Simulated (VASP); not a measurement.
# AlAs: input slips in a phonon run and what they do, part 2 of 3

Aim: see how common mistakes in a phonon run show up, on AlAs. The starting structure is a measured crystal structure from the Crystallography Open Database.

VASP 6.6.1.

Results so far: reference T2 359.0 cm⁻¹.

## (3) Modes with finite displacements, else as the reference

Level of this step: LDA; plane waves and PAW (As, Al) (VASP).

Against step 2 the input has IBRION = 6, NFREE = 2, POTIM = 0.015, no LEPSILON and no LPEAD (also changed: NSW).

INCAR reads:

```
SYSTEM = AlAs
PREC = Accurate
ENCUT = 450
EDIFF = 1E-08
NELM = 100
ISMEAR = 0
SIGMA = 0.03
LREAL = .FALSE.
ALGO = Normal
GGA = CA
NBANDS = 10
LORBIT = 11
LWAVE = .FALSE.
LCHARG = .FALSE.
KPAR = 8
IBRION = 6
NFREE = 2
POTIM = 0.015
NSW = 1
ISIF = 2
```

POSCAR reads:

```
AlAs
1.0
    0.0000000000      2.8188019897      2.8188019897
    2.8188019897      0.0000000000      2.8188019897
    2.8188019897      2.8188019897      0.0000000000
As Al
1 1
Direct
    0.7500000000      0.7500000000      0.7500000000
    0.0000000000      0.0000000000      0.0000000000
```

KPOINTS reads:

```
Automatic mesh
0
Gamma
10 10 10
0 0 0
```

The projector-augmented-wave data sets are As and Al (LDA family, release 64).

Started as:

```bash
mpirun -np 8 vasp_std
```

Log:

```text
[banner, memory and clock lines left out]
running    8 mpi-ranks, on    1 nodes
[...]
[... a notice as in an earlier step ...]

 LDA part: xc-table for (Slater(with rela. corr.)+CA(PZ))
 , standard interpolation
 POSCAR, INCAR and KPOINTS ok, starting setup
[...]
entering main loop
       N       E                     dE             d eps       ncg     rms          rms(c)
[... 13 cycles as in an earlier step ...]
   1 F= -.10515687E+02 E0= -.10515687E+02  d E =-.522969E-15
[... from here on, the cycles between the ionic steps are left out ...]
   2 F= -.10514631E+02 E0= -.10514631E+02  d E =-.205746E-23
   3 F= -.10514631E+02 E0= -.10514631E+02  d E =-.393544E-23
   4 F= -.10514630E+02 E0= -.10514630E+02  d E =-.409175E-23
   5 F= -.10514630E+02 E0= -.10514630E+02  d E =-.210922E-23
 Finite differences progress:
  Degree of freedom:   2/  2
  Displacement:        2/  2
  Total:               4/  4
```

Elapsed: 28 s, on 8 MPI ranks of Intel Xeon Platinum 8259CL at 2.50GHz (Skylake/Cascade Lake), shared host; peak memory 2 GiB; 3.6 min of CPU time.

OUTCAR, selected parts (step 3):

```text
  Total       -0.0004734      0.0023335      0.0023335      0.0000000      0.1214469      0.0000000
  in kB       -0.0169305      0.0834639      0.0834639      0.0000000      4.3438332      0.0000000
  external PRESSURE =       0.0499991 kB  Pullay stress =       0.0000000 kB

 POSITION                                       TOTAL-FORCE (eV/Angst)
 -----------------------------------------------------------------------------------
      4.22820      4.22820      4.22820        -0.140894     -0.000000     -0.000000
     -0.01500      0.00000      0.00000         0.140894      0.000000      0.000000
 -----------------------------------------------------------------------------------
    total drift:                                0.000036     -0.000000     -0.000000

  FREE ENERGIE OF THE ION-ELECTRON SYSTEM (eV)
  ---------------------------------------------------
  free  energy   TOTEN  =       -10.5146300703 eV

  energy  without entropy=      -10.5146300703  energy(sigma->0) =      -10.51463007

[... 2 parts as in an earlier step ...]

[... 1 further part left out ...]
[key lines of the parts left out:]
E-fermi :   4.1270
```

The last energy, forces and stress in OUTCAR belong to the last displaced cell, not to that of POSCAR.

With finite displacements, else as the reference the mode is T2 358.9 cm⁻¹, -0.1 cm⁻¹ from the reference.

## (4) Modes with one-sided displacements

A slip made on purpose: one-sided displacements. Against step 2 the input has IBRION = 6, NFREE = 1, POTIM = 0.015, no LEPSILON and no LPEAD (also changed: NELM and NSW).

Changes to INCAR since step 3:

```diff
@@ -4,3 +4,3 @@
 EDIFF = 1E-08
-NELM = 100
+NELM = 60
 ISMEAR = 0
@@ -16,3 +16,3 @@
 IBRION = 6
-NFREE = 2
+NFREE = 1
 POTIM = 0.015
```

POSCAR is that of step 3.

KPOINTS is that of step 3.

Started as:

```bash
mpirun -np 8 vasp_std
```

Log:

```text
[... set-up lines as in an earlier step ...]
 entering main loop
       N       E                     dE             d eps       ncg     rms          rms(c)
[... 13 cycles as in an earlier step ...]
   1 F= -.10515687E+02 E0= -.10515687E+02  d E =-.522969E-15
 Found     2 degrees of freedom:
 Finite differences POTIM= 0.01500 DOF=   2
[...]
N       E                     dE             d eps       ncg     rms          rms(c)
[... 6 cycles as in an earlier step ...]
   2 F= -.10514631E+02 E0= -.10514631E+02  d E =-.205746E-23
 Finite differences progress:
  Degree of freedom:   1/  2
  Displacement:        1/  1
  Total:               1/  2
[...]
N       E                     dE             d eps       ncg     rms          rms(c)
DAV:   1    -0.105142281992E+02    0.40238E-03   -0.14263E-01  3454   0.209E+00    0.789E-02
DAV:   2    -0.105146646978E+02   -0.43650E-03   -0.52520E-03  3990   0.452E-01    0.426E-02
DAV:   3    -0.105146300484E+02    0.34649E-04   -0.10630E-04  3930   0.654E-02    0.108E-02
DAV:   4    -0.105146302817E+02   -0.23331E-06   -0.95658E-06  4058   0.199E-02    0.508E-03
DAV:   5    -0.105146300583E+02    0.22342E-06   -0.88591E-07  3878   0.553E-03    0.766E-04
DAV:   6    -0.105146300685E+02   -0.10168E-07   -0.11057E-07  3876   0.197E-03    0.491E-04
DAV:   7    -0.105146300690E+02   -0.55417E-09   -0.30234E-09  1976   0.335E-04
   3 F= -.10514630E+02 E0= -.10514630E+02  d E =-.397673E-23
 Finite differences progress:
  Degree of freedom:   2/  2
  Displacement:        1/  1
  Total:               2/  2
```

Elapsed: 16 s, on 8 MPI ranks; peak memory 1.8 GiB; 2.1 min of CPU time.

From OUTCAR (step 4):

```text
  Total       -0.0004871      0.0023243      0.0023243      0.0000000     -0.1216901      0.0000000
  in kB       -0.0174237      0.0831338      0.0831338      0.0000000     -4.3525331      0.0000000
  external PRESSURE =       0.0496146 kB  Pullay stress =       0.0000000 kB

 POSITION                                       TOTAL-FORCE (eV/Angst)
 -----------------------------------------------------------------------------------
      4.22820      4.22820      4.22820         0.140942      0.000000      0.000000
      0.01500      0.00000      0.00000        -0.140942     -0.000000     -0.000000
 -----------------------------------------------------------------------------------
    total drift:                                0.000005     -0.000000     -0.000000

  FREE ENERGIE OF THE ION-ELECTRON SYSTEM (eV)
  ---------------------------------------------------
  free  energy   TOTEN  =       -10.5146300690 eV

  energy  without entropy=      -10.5146300690  energy(sigma->0) =      -10.51463007

[... 2 parts as in an earlier step ...]

[... 1 further part left out ...]
[key lines of the parts left out:]
E-fermi :   4.1255
```

With one-sided displacements the mode is T2 358.9 cm⁻¹, as with finite displacements, else as the reference.

## (5) Modes with low precision and real-space projectors

A slip made on purpose: low precision and real-space projectors. Against step 2 the input has PREC = Low, LREAL = Auto, IBRION = 6, NFREE = 2, POTIM = 0.015, no LEPSILON and no LPEAD (also changed: NELM and NSW).

INCAR reads:

```
SYSTEM = AlAs
PREC = Low
ENCUT = 450
EDIFF = 1E-08
NELM = 60
ISMEAR = 0
SIGMA = 0.03
LREAL = Auto
ALGO = Normal
GGA = CA
NBANDS = 10
LORBIT = 11
LWAVE = .FALSE.
LCHARG = .FALSE.
KPAR = 8
IBRION = 6
NFREE = 2
POTIM = 0.015
NSW = 1
ISIF = 2
```

POSCAR is that of step 4.

KPOINTS is that of step 4.

Started as:

```bash
mpirun -np 8 vasp_std
```

Log:

```text
[banner, memory and clock lines left out]
running    8 mpi-ranks, on    1 nodes
[...]
[... a notice as in an earlier step ...]

|                                                                             |
|               ----> ADVICE to this user running VASP <----                  |
|                                                                             |
|     You have a (more or less) 'small supercell' and for smaller cells       |
|     it is recommended to use the reciprocal-space projection scheme!        |
|     The real-space optimization is not efficient for small cells and it     |
|     is also less accurate ...                                               |
|     Therefore, set LREAL=.FALSE. in the INCAR file.                         |
|                                                                             |

 LDA part: xc-table for (Slater(with rela. corr.)+CA(PZ))
 , standard interpolation
 POSCAR, INCAR and KPOINTS ok, starting setup
[...]
entering main loop
       N       E                     dE             d eps       ncg     rms          rms(c)
DAV:   1     0.107842137237E+02    0.10784E+02   -0.28432E+03   964   0.530E+02
DAV:   2    -0.100874673305E+02   -0.20872E+02   -0.20061E+02  1194   0.879E+01
DAV:   3    -0.108858107574E+02   -0.79834E+00   -0.79760E+00  1194   0.176E+01
DAV:   4    -0.108909655728E+02   -0.51548E-02   -0.51544E-02  1118   0.168E+00
[...]
DAV:  11    -0.105729944456E+02   -0.10728E-05   -0.23553E-06  1140   0.914E-03    0.603E-03
DAV:  12    -0.105729941181E+02    0.32749E-06   -0.14762E-06  1016   0.495E-03    0.136E-03
DAV:  13    -0.105729941209E+02   -0.28043E-08   -0.39812E-08  1090   0.133E-03
   1 F= -.10572994E+02 E0= -.10572994E+02  d E =-.347596E-15
[... from here on, the cycles between the ionic steps are left out ...]
   2 F= -.10572430E+02 E0= -.10572430E+02  d E =-.144821E-23
   3 F= -.10572430E+02 E0= -.10572430E+02  d E =-.270551E-23
   4 F= -.10569415E+02 E0= -.10569415E+02  d E =-.242649E-23
   5 F= -.10569416E+02 E0= -.10569416E+02  d E =-.134714E-23
 Finite differences progress:
  Degree of freedom:   2/  2
  Displacement:        2/  2
  Total:               4/  4
```

Elapsed: 14 s, on 8 MPI ranks; peak memory 1.4 GiB; 1.7 min of CPU time.

From OUTCAR (step 5):

```text
  Total       -0.4716606     -0.3517969     -0.3517969      0.0000000      0.1384637      0.0000000
  in kB      -16.8700550    -12.5828478    -12.5828478      0.0000000      4.9524795      0.0000000
  external PRESSURE =     -14.0119169 kB  Pullay stress =       0.0000000 kB

 POSITION                                       TOTAL-FORCE (eV/Angst)
 -----------------------------------------------------------------------------------
      4.22820      4.22820      4.22820        -0.345035      0.000000      0.000000
     -0.01500      0.00000      0.00000         0.345035     -0.000000     -0.000000
 -----------------------------------------------------------------------------------
    total drift:                                0.413090     -0.000009     -0.000001

  FREE ENERGIE OF THE ION-ELECTRON SYSTEM (eV)
  ---------------------------------------------------
  free  energy   TOTEN  =       -10.5694156239 eV

  energy  without entropy=      -10.5694156239  energy(sigma->0) =      -10.56941562

[... 2 parts as in an earlier step ...]

[... 1 further part left out ...]
[key lines of the parts left out:]
E-fermi :   4.1202
```

Three frequencies should lie near zero, those of the translations, and here fewer than three do (the smallest in size are -55.3, -55.3 and -55.3 cm⁻¹), so no mode of this run is used. As printed, the frequencies run from -55.3 to 532.1 cm⁻¹, imaginary ones as negative numbers.

## (6) Modes with a structure that was not relaxed

A slip made on purpose: a structure that was not relaxed. Against step 2 the input has another starting structure (also changed: NELM).

INCAR reads:

```
SYSTEM = AlAs
PREC = Accurate
ENCUT = 450
EDIFF = 1E-08
NELM = 60
ISMEAR = 0
SIGMA = 0.03
LREAL = .FALSE.
ALGO = Normal
GGA = CA
NBANDS = 10
LORBIT = 11
LWAVE = .FALSE.
LCHARG = .FALSE.
KPAR = 8
IBRION = 8
LEPSILON = .TRUE.
LPEAD = .TRUE.
ISIF = 2
```

POSCAR reads:

```
AlAs
1.0
    0.0000000000      2.8304000000      2.8304000000
    2.8304000000      0.0000000000      2.8304000000
    2.8304000000      2.8304000000      0.0000000000
As Al
1 1
Direct
    0.7500000000      0.7500000000      0.7500000000
    0.0000000000      0.0000000000      0.0000000000
```

KPOINTS is that of step 5.

Started as:

```bash
mpirun -np 8 vasp_std
```

Log:

```text
[... set-up lines as in an earlier step ...]
 entering main loop
       N       E                     dE             d eps       ncg     rms          rms(c)
DAV:   1     0.117252197217E+02    0.11725E+02   -0.28768E+03   964   0.534E+02
DAV:   2    -0.100314073364E+02   -0.21757E+02   -0.20828E+02  1226   0.875E+01
DAV:   3    -0.108242145284E+02   -0.79281E+00   -0.79182E+00  1176   0.174E+01
DAV:   4    -0.108293570269E+02   -0.51425E-02   -0.51421E-02  1104   0.165E+00
[...]
DAV:  11    -0.105141346738E+02   -0.12277E-05   -0.25884E-06  1120   0.949E-03    0.594E-03
DAV:  12    -0.105141343384E+02    0.33544E-06   -0.15071E-06  1018   0.499E-03    0.128E-03
DAV:  13    -0.105141343420E+02   -0.35871E-08   -0.40883E-08  1112   0.135E-03
   1 F= -.10514134E+02 E0= -.10514134E+02  d E =-.533108E-15
 Linear response reoptimize wavefunctions to high precision
DAV:   1    -0.105141343400E+02    0.19373E-08   -0.55735E-09  1028   0.339E-04
DAV:   2    -0.105141343400E+02   -0.11369E-10   -0.10165E-10   526   0.735E-05
 Linear response to external field (no local field effect), progress :
[...]
RMM:  10    -0.465523457048E-01    0.25270E-08    0.27693E-08  6186   0.106E-05    0.206E-06
 first order change of Fermi-energy  -0.62449E-02
 force on displaced ion       1 direction 1 :  -9.132  -0.000  -0.000
 Born effective charge ion    1 direction 1 :  -2.136   0.000   0.000
 Linear response progress:
  Degree of freedom:   2/  2
       N       E                     dE             d eps       ncg     rms          rms(c)
RMM:   1    -0.698580614033E-02   -0.69858E-02    0.11286E-03  7943   0.537E-01
RMM:   2    -0.591233869202E-02    0.10735E-02   -0.57891E-04  5324   0.133E-01    0.488E-02
RMM:   3    -0.583906198203E-02    0.73277E-04   -0.38998E-06  5641   0.242E-02    0.297E-02
RMM:   4    -0.580332079216E-02    0.35741E-04   -0.15706E-05  5552   0.199E-02    0.209E-03
[...]
RMM:   9    -0.579238631260E-02   -0.20535E-07    0.40365E-10  6008   0.162E-05    0.249E-06
RMM:  10    -0.579237072638E-02    0.15586E-07   -0.16976E-08  5912   0.634E-06    0.742E-07
RMM:  11    -0.579236257234E-02    0.81540E-08   -0.40547E-08  4770   0.452E-06    0.133E-07
 first order change of Fermi-energy   0.64719E-02
 force on displaced ion       2 direction 1 :  -9.134   0.000   0.000
 Born effective charge ion    2 direction 1 :   2.134   0.000   0.000
 Born effective charges drift removed
 Linear response finished
```

Run time: 84 s. Hardware: 8 MPI ranks; peak memory 3 GiB; 11 min of CPU time.

From OUTCAR (step 6):

```text
  Total       -0.2578815     -0.2578815     -0.2578815      0.0000000      0.0000000      0.0000000
  in kB       -9.1108162     -9.1108162     -9.1108162      0.0000000      0.0000000      0.0000000
  external PRESSURE =      -9.1108162 kB  Pullay stress =       0.0000000 kB

 POSITION                                       TOTAL-FORCE (eV/Angst)
 -----------------------------------------------------------------------------------
      4.24560      4.24560      4.24560         0.000000      0.000000      0.000000
      0.00000      0.00000      0.00000        -0.000000     -0.000000     -0.000000
 -----------------------------------------------------------------------------------
    total drift:                               -0.000000     -0.000000     -0.000000

 MACROSCOPIC STATIC DIELECTRIC TENSOR (including local field effects in DFT)
 ------------------------------------------------------
           9.480984    -0.000000    -0.000000
          -0.000000     9.480984     0.000000
           0.000000     0.000000     9.480984
 ------------------------------------------------------

 MACROSCOPIC STATIC DIELECTRIC TENSOR IONIC CONTRIBUTION
 ------------------------------------------------------
           1.995377    -0.000000     0.000000
          -0.000000     1.995377    -0.000000
           0.000000    -0.000000     1.995377
 ------------------------------------------------------

[... 1 part as in an earlier step ...]

[... 1 further part left out ...]
```

The log as kept lacks single lines of electronic cycles.

With a structure that was not relaxed the mode is T2 353.8 cm⁻¹, -5.2 cm⁻¹ from the reference.

(Continued in part 3 of 3.)

[Lines on the potential files, build, host, timing and source positions are cut from VASP's logs without a mark.]

[Logs are printed without paths, hosts, clocks, repeated set-up lines and the standing remarks that a program may print on its own settings, such as how far it seeks lower states.]

[Hosts, paths, dates, database ids (printed as entryN), source tags and the programs' standing remarks are cut or masked in the printed files.]
